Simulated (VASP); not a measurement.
# LaC2 (I4/mmm) in VASP: notebook

Runs on LaC2. Level: PBEsol+D3(BJ). Tasks: relaxation of cell and atoms, relaxation of shape and atoms at fixed volume.

Program: VASP 6.6.1. These are calculated values, not measurements. Logs are shortened: lines on timing, memory, paths and dates and some standing lists are left out, and cuts for length are marked.

## 1. The structure

It takes space group I4/mmm (No. 139, tetragonal). The conventional cell has a = 3.934 Å, b = 3.934 Å, c = 6.572 Å, α = 90.00°, β = 90.00°, γ = 90.00°. Around La (site symmetry 4/mmm) lie 10 C at 2.65 to 2.85 Å. Around C (site symmetry 4mm) lie 1 C at 1.27 Å.

## 2. Relaxation of cell and atoms, PBEsol+D3(BJ)

Contents of INCAR:

```
ALGO     = Normal         # electronic algorithm
EDIFF    = 1E-7           # SCF threshold, eV
EDIFFG   = -0.002         # ionic threshold
ENCUT    = 520            # plane-wave cutoff, eV
GGA      = PS             # functional
IBRION   = 2              # ionic algorithm
ISIF     = 3              # what is computed and relaxed
ISMEAR   = 0              # smearing method
IVDW     = 12             # dispersion correction
LASPH    = True           # aspherical terms in the spheres
LCHARG   = False          # write CHGCAR
LREAL    = False          # projectors in reciprocal space
LWAVE    = False          # write WAVECAR
NELM     = 100            # most SCF steps
NSW      = 80             # ionic steps
PREC     = Accurate       # precision mode
SIGMA    = 0.1            # smearing width, eV
```

Contents of KPOINTS:

```
k-points
0
Gamma
  16 16 16
```

Contents of POSCAR:

```
LaC2
1.0
   -1.9670000000      1.9670000000      3.2860000000
    1.9670000000     -1.9670000000      3.2860000000
    1.9670000000      1.9670000000     -3.2860000000
La C
1 2
Direct
    0.0000000000      0.0000000000      0.0000000000
    0.4030000000      0.4030000000      0.0000000000
    0.5970000000      0.5970000000      0.0000000000
```

Potentials or basis: VASP PAW PBE potentials, release 64 (La, C).

Run with:

```console
$ cat potpaw_PBE.64/La/POTCAR potpaw_PBE.64/C/POTCAR > POTCAR
$ mpirun -np 1 vasp_std > vasp.out
```

OUTCAR:

```text
EDIFF = 1E-7
   EDIFFG = -0.002
   ENCUT = 520
   GGA = PS
   IBRION = 2
   ISIF = 3
   ISMEAR = 0
   IVDW = 12
   LASPH = True
   LREAL = False
   NELM = 100
   NSW = 80
   PREC = Accurate
 IVDW          = 12

 ion  position               nearest neighbor table
   1  0.000  0.000  0.000-   2 2.65   3 2.65   3 2.85   2 2.85   3 2.85   3 2.85   3 2.85   2 2.85
                             2 2.85   2 2.85
   2  0.403  0.403  0.000-   3 1.27   1 2.65   1 2.85   1 2.85   1 2.85   1 2.85
   3  0.597  0.597  0.000-   2 1.27   1 2.65   1 2.85   1 2.85   1 2.85   1 2.85

  LATTYP: Found a body centered tetragonal cell.
 ALAT       =     3.9340000000
 C/A-ratio  =     1.6705643111

  Lattice vectors:

 A1 = (  -1.9670000000,   1.9670000000,   3.2860000000)
 A2 = (   1.9670000000,  -1.9670000000,   3.2860000000)
 A3 = (   1.9670000000,   1.9670000000,  -3.2860000000)

Analysis of symmetry for initial positions (statically):
=====================================================================
 Subroutine PRICEL returns:
 Original cell was already a primitive cell.

 Routine SETGRP: Setting up the symmetry group for a
 body centered tetragonal supercell.

 Subroutine GETGRP returns: Found 16 space group operations
 (whereof 16 operations were pure point group operations)
 out of a pool of 16 trial point group operations.

The static configuration has the point symmetry D_4h.

Analysis of symmetry for dynamics (positions and initial velocities):
=====================================================================
 Subroutine PRICEL returns:
 Original cell was already a primitive cell.

 Routine SETGRP: Setting up the symmetry group for a
 body centered tetragonal supercell.

 Subroutine GETGRP returns: Found 16 space group operations
 (whereof 16 operations were pure point group operations)
 out of a pool of 16 trial point group operations.

The dynamic configuration has the point symmetry D_4h.

 Subroutine INISYM returns: Found 16 space group operations
 (whereof 16 operations are pure point group operations),
 and found     1 'primitive' translations

----------------------------------------------------------------------------------------

                                     Primitive cell

  volume of cell :      50.8553

  direct lattice vectors                    reciprocal lattice vectors
    -1.967000000  1.967000000  3.286000000     0.000000000  0.254194204  0.152160682
     1.967000000 -1.967000000  3.286000000     0.254194204  0.000000000  0.152160682
     1.967000000  1.967000000 -3.286000000     0.254194204  0.254194204  0.000000000

  length of vectors
     4.305342495  4.305342495  4.305342495     0.296255914  0.296255914  0.359484891

  position of ions in fractional coordinates (direct lattice)
     0.000000000  0.000000000  0.000000000
     0.403000000  0.403000000  0.000000000
     0.597000000  0.597000000  0.000000000

  ion indices of the primitive-cell ions
   primitive index   ion index
                 1           1
                 2           2
                 3           3

----------------------------------------------------------------------------------------

 KPOINTS: k-points

Automatic generation of k-mesh.
 Grid dimensions read from file:
 generate k-points for:   16   16   16

 Generating k-lattice:

  Cartesian coordinates                     Fractional coordinates (reciprocal lattice)
     0.000000000  0.015887138  0.009510043     0.062500000 -0.000000000  0.000000000
     0.015887138  0.000000000  0.009510043    -0.000000000  0.062500000  0.000000000
     0.015887138  0.015887138  0.000000000     0.000000000  0.000000000  0.062500000

  Length of vectors
     0.018515995  0.018515995  0.022467806

  Shift w.r.t. Gamma in fractional coordinates (k-lattice)
     0.000000000  0.000000000  0.000000000

 Subroutine IBZKPT returns following result:
 ===========================================

 Found    349 irreducible k-points:

 Following reciprocal coordinates:
            Coordinates               Weight
  0.000000  0.000000  0.000000      1.000000
[... 40 lines left out ...]
   NGX = 15   NGY = 15   NGZ = 15

--------------------------------------- Ionic step        1  -------------------------------------------

 number of electron      19.0000001 magnetization

 Free energy of the ion-electron system (eV)
  ---------------------------------------------------
  ext. energy  EPLUGINS =         0.00000000
  ---------------------------------------------------
  free energy    TOTEN  =       -25.00013305 eV

  energy without entropy =      -24.99512631  energy(sigma->0) =      -24.99762968

------------------------ aborting loop because EDIFF is reached ----------------------------------------

 Edisp (eV)   -0.72337

 E8    (eV) :    -0.5090

  FORCE on cell =-STRESS in cart. coord.  units (eV):
  Direction    XX          YY          ZZ          XY          YZ          ZX
  --------------------------------------------------------------------------------------
  -------------------------------------------------------------------------------------
  Total      -1.60424    -1.60424    -0.04955     0.00000    -0.00000     0.00000
  in kB     -50.54113   -50.54113    -1.56093     0.00000    -0.00000     0.00000
  external pressure =      -34.21 kB  Pullay stress =        0.00 kB
[... 100 lines left out ...]
  FREE ENERGIE OF THE ION-ELECTRON SYSTEM (eV)
  ---------------------------------------------------
  free  energy   TOTEN  =       -25.7540513862 eV

  energy  without entropy=      -25.7494046980  energy(sigma->0) =      -25.75172804

[... ionic steps 4 to 14 ...]

--------------------------------------- Ionic step       15  -------------------------------------------

 number of electron      18.9999999 magnetization

------------------------ aborting loop because EDIFF is reached ----------------------------------------

 Edisp (eV)   -0.76630

 E8    (eV) :    -0.5395
[... 71 lines left out ...]
  energy  without entropy=      -25.7804949761  energy(sigma->0) =      -25.78266127

--------------------------------------- Ionic step       17  -------------------------------------------

 number of electron      18.9999999 magnetization

 Free energy of the ion-electron system (eV)
  ---------------------------------------------------
  ext. energy  EPLUGINS =         0.00000000
  ---------------------------------------------------
  free energy    TOTEN  =       -25.01848754 eV

  energy without entropy =      -25.01415449  energy(sigma->0) =      -25.01632102

 E-fermi :   7.6322     XC(G=0): -10.6558

 val. band max:        7.6205922908   @ k =   0.1875   0.1875  -0.0000
 cond. band min:       7.6325159347   @ k =  -0.0625  -0.0625   0.0625
 fundamental gap:      0.0119236439
 Fermi energy:         7.6322499586

 k-point     1 :       0.0000    0.0000    0.0000
  band No.  band energies     occupation
      1     -24.5260      2.00000
      2      -8.0433      2.00000
      3      -8.0433      2.00000
      4      -7.9169      2.00000
      5      -7.0832      2.00000
      6       2.7837      2.00000
      7       2.7894      2.00000
      8       4.5513      2.00000
      9       4.5513      2.00000
     10       7.5113      1.91274
     11       7.5113      1.91274
     12       8.1862      0.00000
     13       9.8795      0.00000
[... 353 lines left out ...]
 k-point    24 :      -0.0625    0.0625    0.0000
  band No.  band energies     occupation
      1     -24.5197      2.00000
      2      -8.2713      2.00000
      3      -8.0667      2.00000
      4      -7.9267      2.00000
      5      -6.8258      2.00000
      6       2.7494      2.00000
      7       2.7998      2.00000
      8       4.2957      2.00000
      9       4.5305      2.00000
     10       7.3554      1.99991
     11       7.6924      0.39487
     12       8.3534      0.00000
     13       9.9702      0.00000

 [... further k-points ...]

------------------------ aborting loop because EDIFF is reached ----------------------------------------

 Edisp (eV)   -0.76634

 E8    (eV) :    -0.5396

  FORCE on cell =-STRESS in cart. coord.  units (eV):
  Direction    XX          YY          ZZ          XY          YZ          ZX
  --------------------------------------------------------------------------------------
  -------------------------------------------------------------------------------------
  Total       0.00015     0.00015    -0.00356     0.00000     0.00000     0.00000
  in kB       0.00486     0.00486    -0.11858     0.00000     0.00000     0.00000
  external pressure =       -0.04 kB  Pullay stress =        0.00 kB
[... 18 lines left out ...]
  FREE ENERGIE OF THE ION-ELECTRON SYSTEM (eV)
  ---------------------------------------------------
  free  energy   TOTEN  =       -25.7848276988 eV

  energy  without entropy=      -25.7804946519  energy(sigma->0) =      -25.78266118

 reached required accuracy - stopping structural energy minimisation
```

Run time: 17 min. Hardware: 1 thread of Intel Xeon Platinum 8488C (Sapphire Rapids), shared host; peak memory 0.46 GiB.

What came out:

```yaml
Free_energy: -25.7848 eV
Relaxed_volume: 16.05 Å³/atom
Relaxed_cell: a = 4.238 Å, b = 4.238 Å, c = 4.238 Å, α = 125.96°, β = 125.96°, γ = 79.96°
Space_group_after_relaxing_to_0.05_Å: I4/mmm (No. 139)
Energy_gained_by_relaxing: 20.4 meV/atom
Ionic_steps: 17
Pressure_after_relaxing: 0.0 GPa
Band_gap_on_the_k_mesh: none (metal or under the smearing width)
Dispersion_energy_per_atom: -0.255 eV
```

Step by step:
| step | energy change (eV) | largest force (eV/Å) | pressure (GPa) | volume (Å³) |
| --- | --- | --- | --- | --- |
| 1 | 0.0000 | 1.4468 | -3.42 | 50.86 |
| 2 | 0.2653 | 4.8751 | -6.81 | 48.23 |
| 3 | -0.0305 | 0.4910 | -4.82 | 50.26 |
| 4 | -0.0261 | 0.1877 | 5.68 | 46.14 |
| 5 | -0.0605 | 0.1443 | -0.15 | 48.21 |
| 6 | -0.0605 | 0.1377 | -0.05 | 48.17 |
| 7 | -0.0604 | 0.3285 | 0.30 | 48.20 |
| 8 | -0.0610 | 0.0853 | 0.12 | 48.18 |
| 9 | -0.0610 | 0.0785 | -0.39 | 48.24 |
| 10 | -0.0613 | 0.0021 | -0.14 | 48.21 |
| 11 | -0.0613 | 0.0056 | -0.05 | 48.17 |
| 12 | -0.0613 | 0.0076 | 0.00 | 48.14 |
| 13 | -0.0613 | 0.0152 | -0.03 | 48.14 |
| 14 | -0.0613 | 0.0002 | 0.00 | 48.14 |
| 15 | -0.0613 | 0.0007 | -0.01 | 48.14 |
| 16 | -0.0613 | 0.0001 | -0.01 | 48.14 |
| 17 | -0.0613 | 0.0004 | 0.00 | 48.14 |

Final structure:
```
La C
1.0
    -1.92516    1.92516    3.24721
     1.92516   -1.92516    3.24721
     1.92516    1.92516   -3.24721
La C
1 2
Cartesian
  0.0000 0.0000 6.4944
  0.0000 0.0000 2.5996
  0.0000 0.0000 3.8948
```

Caveat: the PAW data sets were made with another functional, which shifts forces and pressure a little; pairwise dispersion overbinds metals, which lowers pressure and volume. Spin-orbit coupling is left out, which matters for the levels of La.

## 3. Relaxation of cell and atoms, PBEsol+D3(BJ)

This run uses another cell than the first one, of 16.05 Å³/atom, 0.947 times its volume.

INCAR is that of step 2.

KPOINTS is that of step 2.

Contents of POSCAR:

```
LaC2                                    
1.0
   -1.9251629072      1.9251629072      3.2472139344
    1.9251629072     -1.9251629072      3.2472139344
    1.9251629072      1.9251629072     -3.2472139344
  La              C             
     1     2
Direct
     1.0000000000000000    1.0000000000000000    0.0000000000000000
     0.4002827795081421    0.4002827795081421    0.0000000000000000
     0.5997172204918582    0.5997172204918582    0.0000000000000000
```

Potentials or basis: VASP PAW PBE potentials, release 64 (La, C).

Run with:

```console
$ cat potpaw_PBE.64/La/POTCAR potpaw_PBE.64/C/POTCAR > POTCAR
$ mpirun -np 1 vasp_std > vasp.out
```

Wall time 2.2 min (1 thread of Intel Xeon Platinum 8488C (Sapphire Rapids), shared host); peak memory 0.42 GiB.

It converged, with:

```yaml
Free_energy: -25.7840 eV
Pressure_after_relaxing: 0.0 GPa
Band_gap_on_the_k_mesh: none (metal or under the smearing width)
Dispersion_energy_per_atom: -0.255 eV
```

Final structure:
```
CELL_PARAMETERS angstrom
-1.92516 1.92516 3.24721
1.92516 -1.92516 3.24721
1.92516 1.92516 -3.24721
ATOMIC_POSITIONS crystal
La 0.00000 0.00000 0.00000
C 0.40028 0.40028 0.00000
C 0.59972 0.59972 0.00000
```

Levels at points of the mesh, in eV from the Fermi level:
```
           k point  band 8  band 9  band 10  band 11  band 12  band 13
(0.00, 0.00, 0.00)   -3.08   -3.08    -0.12    -0.12     0.55     2.25
(0.50, 0.00, 0.00)   -4.61   -2.08     1.18     1.71     2.44     2.93
(0.50, 0.50, 0.00)   -3.34   -2.87    -2.41     2.54     2.66     2.71
(0.50, 0.50, 0.50)   -3.24   -2.55    -0.75     2.73     2.79     2.80
```

Caveat: the relaxation stopped at its first step, so nothing moved; the PAW data sets were made with another functional, which shifts forces and pressure a little; pairwise dispersion overbinds metals, which lowers pressure and volume. Spin-orbit coupling is left out, which matters for the levels of La.

## 4. Relaxation of shape and atoms at fixed volume, PBEsol+D3(BJ)

This run uses another cell than the first one, of 16.05 Å³/atom, 0.947 times its volume.

INCAR, as its differences from that of step 3:

```diff
@@ -6,3 +6,3 @@
 IBRION   = 2              # ionic algorithm
-ISIF     = 3              # what is computed and relaxed
+ISIF     = 4              # what is computed and relaxed
 ISMEAR   = 0              # smearing method
```

KPOINTS is that of step 3.

Contents of POSCAR:

```
LaC2                                    
1.0
   -1.9251629072      1.9251629072      3.2472139344
    1.9251629072     -1.9251629072      3.2472139344
    1.9251629072      1.9251629072     -3.2472139344
  La              C             
     1     2
Direct
     0.0000000000000000    0.0000000000000000    0.0000000000000000
     0.4002827795081387    0.4002827795081387    0.0000000000000000
     0.5997172204918613    0.5997172204918613    0.0000000000000000
```

Run with:

```console
$ cat potpaw_PBE.64/La/POTCAR potpaw_PBE.64/C/POTCAR > POTCAR
$ mpirun -np 1 vasp_std > vasp.out
```

It took 2.2 min on 1 thread of Intel Xeon Platinum 8488C (Sapphire Rapids), shared host; peak memory 0.42 GiB.

It converged, with:

```
Free energy                : -25.7840 eV
Pressure after relaxing    : 0.0 GPa
Band gap on the k mesh     : none (metal or under the smearing width)
Dispersion energy per atom : -0.255 eV
```

Final structure:
```
CELL_PARAMETERS angstrom
-1.92516 1.92516 3.24721
1.92516 -1.92516 3.24721
1.92516 1.92516 -3.24721
ATOMIC_POSITIONS crystal
La 0.00000 0.00000 0.00000
C 0.40028 0.40028 0.00000
C 0.59972 0.59972 0.00000
```

Levels at points of the mesh, in eV from the Fermi level:
```tsv
k point	band 7	band 8	band 9	band 10	band 11	band 12	band 13
(0.00, 0.00, 0.00)	-4.84	-3.08	-3.08	-0.12	-0.12	0.55	2.25
(0.50, 0.00, 0.00)	-4.96	-4.61	-2.08	1.18	1.71	2.44	2.93
(0.50, 0.50, 0.00)	-3.41	-3.34	-2.87	-2.41	2.54	2.66	2.71
(0.50, 0.50, 0.50)	-3.24	-3.24	-2.55	-0.75	2.73	2.79	2.80
```

Caveat: the relaxation stopped at its first step, so nothing moved; the PAW data sets were made with another functional, which shifts forces and pressure a little; pairwise dispersion overbinds metals, which lowers pressure and volume. The run has no spin-orbit coupling, so splittings on La are missing.

## 5. Relaxation of shape and atoms at fixed volume, PBEsol+D3(BJ) (a relaxed cell with its volume scaled by 0.97)

INCAR is that of step 4.

KPOINTS is that of step 4.

Contents of POSCAR:

```
LaC2                                    
1.0
   -1.9057154876      1.9057154876      3.2144115510
    1.9057154876     -1.9057154876      3.2144115510
    1.9057154876      1.9057154876     -3.2144115510
  La              C             
     1     2
Direct
     0.0000000000000000    0.0000000000000000    0.0000000000000000
     0.4002827795081387    0.4002827795081387    0.0000000000000000
     0.5997172204918613    0.5997172204918613    0.0000000000000000
```

Run with:

```console
$ cat potpaw_PBE.64/La/POTCAR potpaw_PBE.64/C/POTCAR > POTCAR
$ mpirun -np 1 vasp_std > vasp.out
```

Run time: 9 min. Hardware: 1 thread of Intel Xeon Platinum 8488C (Sapphire Rapids), shared host; peak memory 0.43 GiB.

Results (log left out):

```yaml
Free_energy: -25.7684 eV
Energy_gained_by_relaxing: 1.5 meV/atom
Ionic_steps: 10
Pressure_after_relaxing: 3.5 GPa
Band_gap_on_the_k_mesh: none (metal or under the smearing width)
Dispersion_energy_per_atom: -0.264 eV
```

Step by step:
```csv
step,energy change (eV),largest force (eV/Å),pressure (GPa),volume (Å³)
1,0.0000,0.6906,4.49,46.70
2,0.1358,3.4560,-1.43,46.70
3,-0.0044,0.0854,3.44,46.70
4,-0.0044,0.0468,3.49,46.70
5,-0.0044,0.0332,3.51,46.70
6,-0.0046,0.0135,3.45,46.70
7,-0.0046,0.0054,3.46,46.70
8,-0.0046,0.0049,3.46,46.70
9,-0.0046,0.0249,3.42,46.70
10,-0.0046,0.0009,3.45,46.70
```

Final structure:
```xyz
3
Lattice="-1.9025 1.9025 3.2253 1.9025 -1.9025 3.2253 1.9025 1.9025 -3.2253" Properties=species:S:1:pos:R:3 pbc="T T T"
La    0.0000    0.0000    0.0000
C     0.0000    0.0000    2.5784
C     0.0000    0.0000    3.8721
```

Levels at points of the mesh, in eV from the Fermi level:
| k point | band 8 | band 9 | band 10 | band 11 | band 12 | band 13 |
| --- | --- | --- | --- | --- | --- | --- |
| (0.00, 0.00, 0.00) | -3.03 | -3.03 | -0.13 | -0.13 | 0.57 | 2.38 |
| (0.50, 0.00, 0.00) | -4.65 | -2.00 | 1.23 | 1.78 | 2.60 | 3.13 |
| (0.50, 0.50, 0.00) | -3.20 | -2.76 | -2.49 | 2.69 | 2.84 | 2.84 |
| (0.50, 0.50, 0.50) | -3.17 | -2.50 | -0.77 | 2.91 | 2.96 | 2.98 |

Caveat: the PAW data sets were made with another functional, which shifts forces and pressure a little; pairwise dispersion overbinds metals, which lowers pressure and volume.

## 6. The runs side by side

```tsv
task	cell	gap on the mesh (eV)	pressure (GPa)
relaxation of cell and atoms	relaxed	none	0.0
relaxation of shape and atoms at fixed volume	relaxed at fixed volume	none	0.0
relaxation of shape and atoms at fixed volume	relaxed at fixed volume from: a relaxed cell with its volume scaled by 0.97	none	3.5
```

Alike in all rows: level PBEsol+D3(BJ); potentials or basis VASP PAW PBE potentials, release 64 (La, C); no spin polarisation; k mesh 16 × 16 × 16; cutoff (eV) 520; smearing gaussian 0.1 eV.

Caveats: the PAW data sets were made with another functional, which shifts forces and pressure a little; pairwise dispersion overbinds metals, which lowers pressure and volume; the relaxation stopped at its first step, so nothing moved (some runs).

Absolute energies hang on the potentials; compare differences alone.
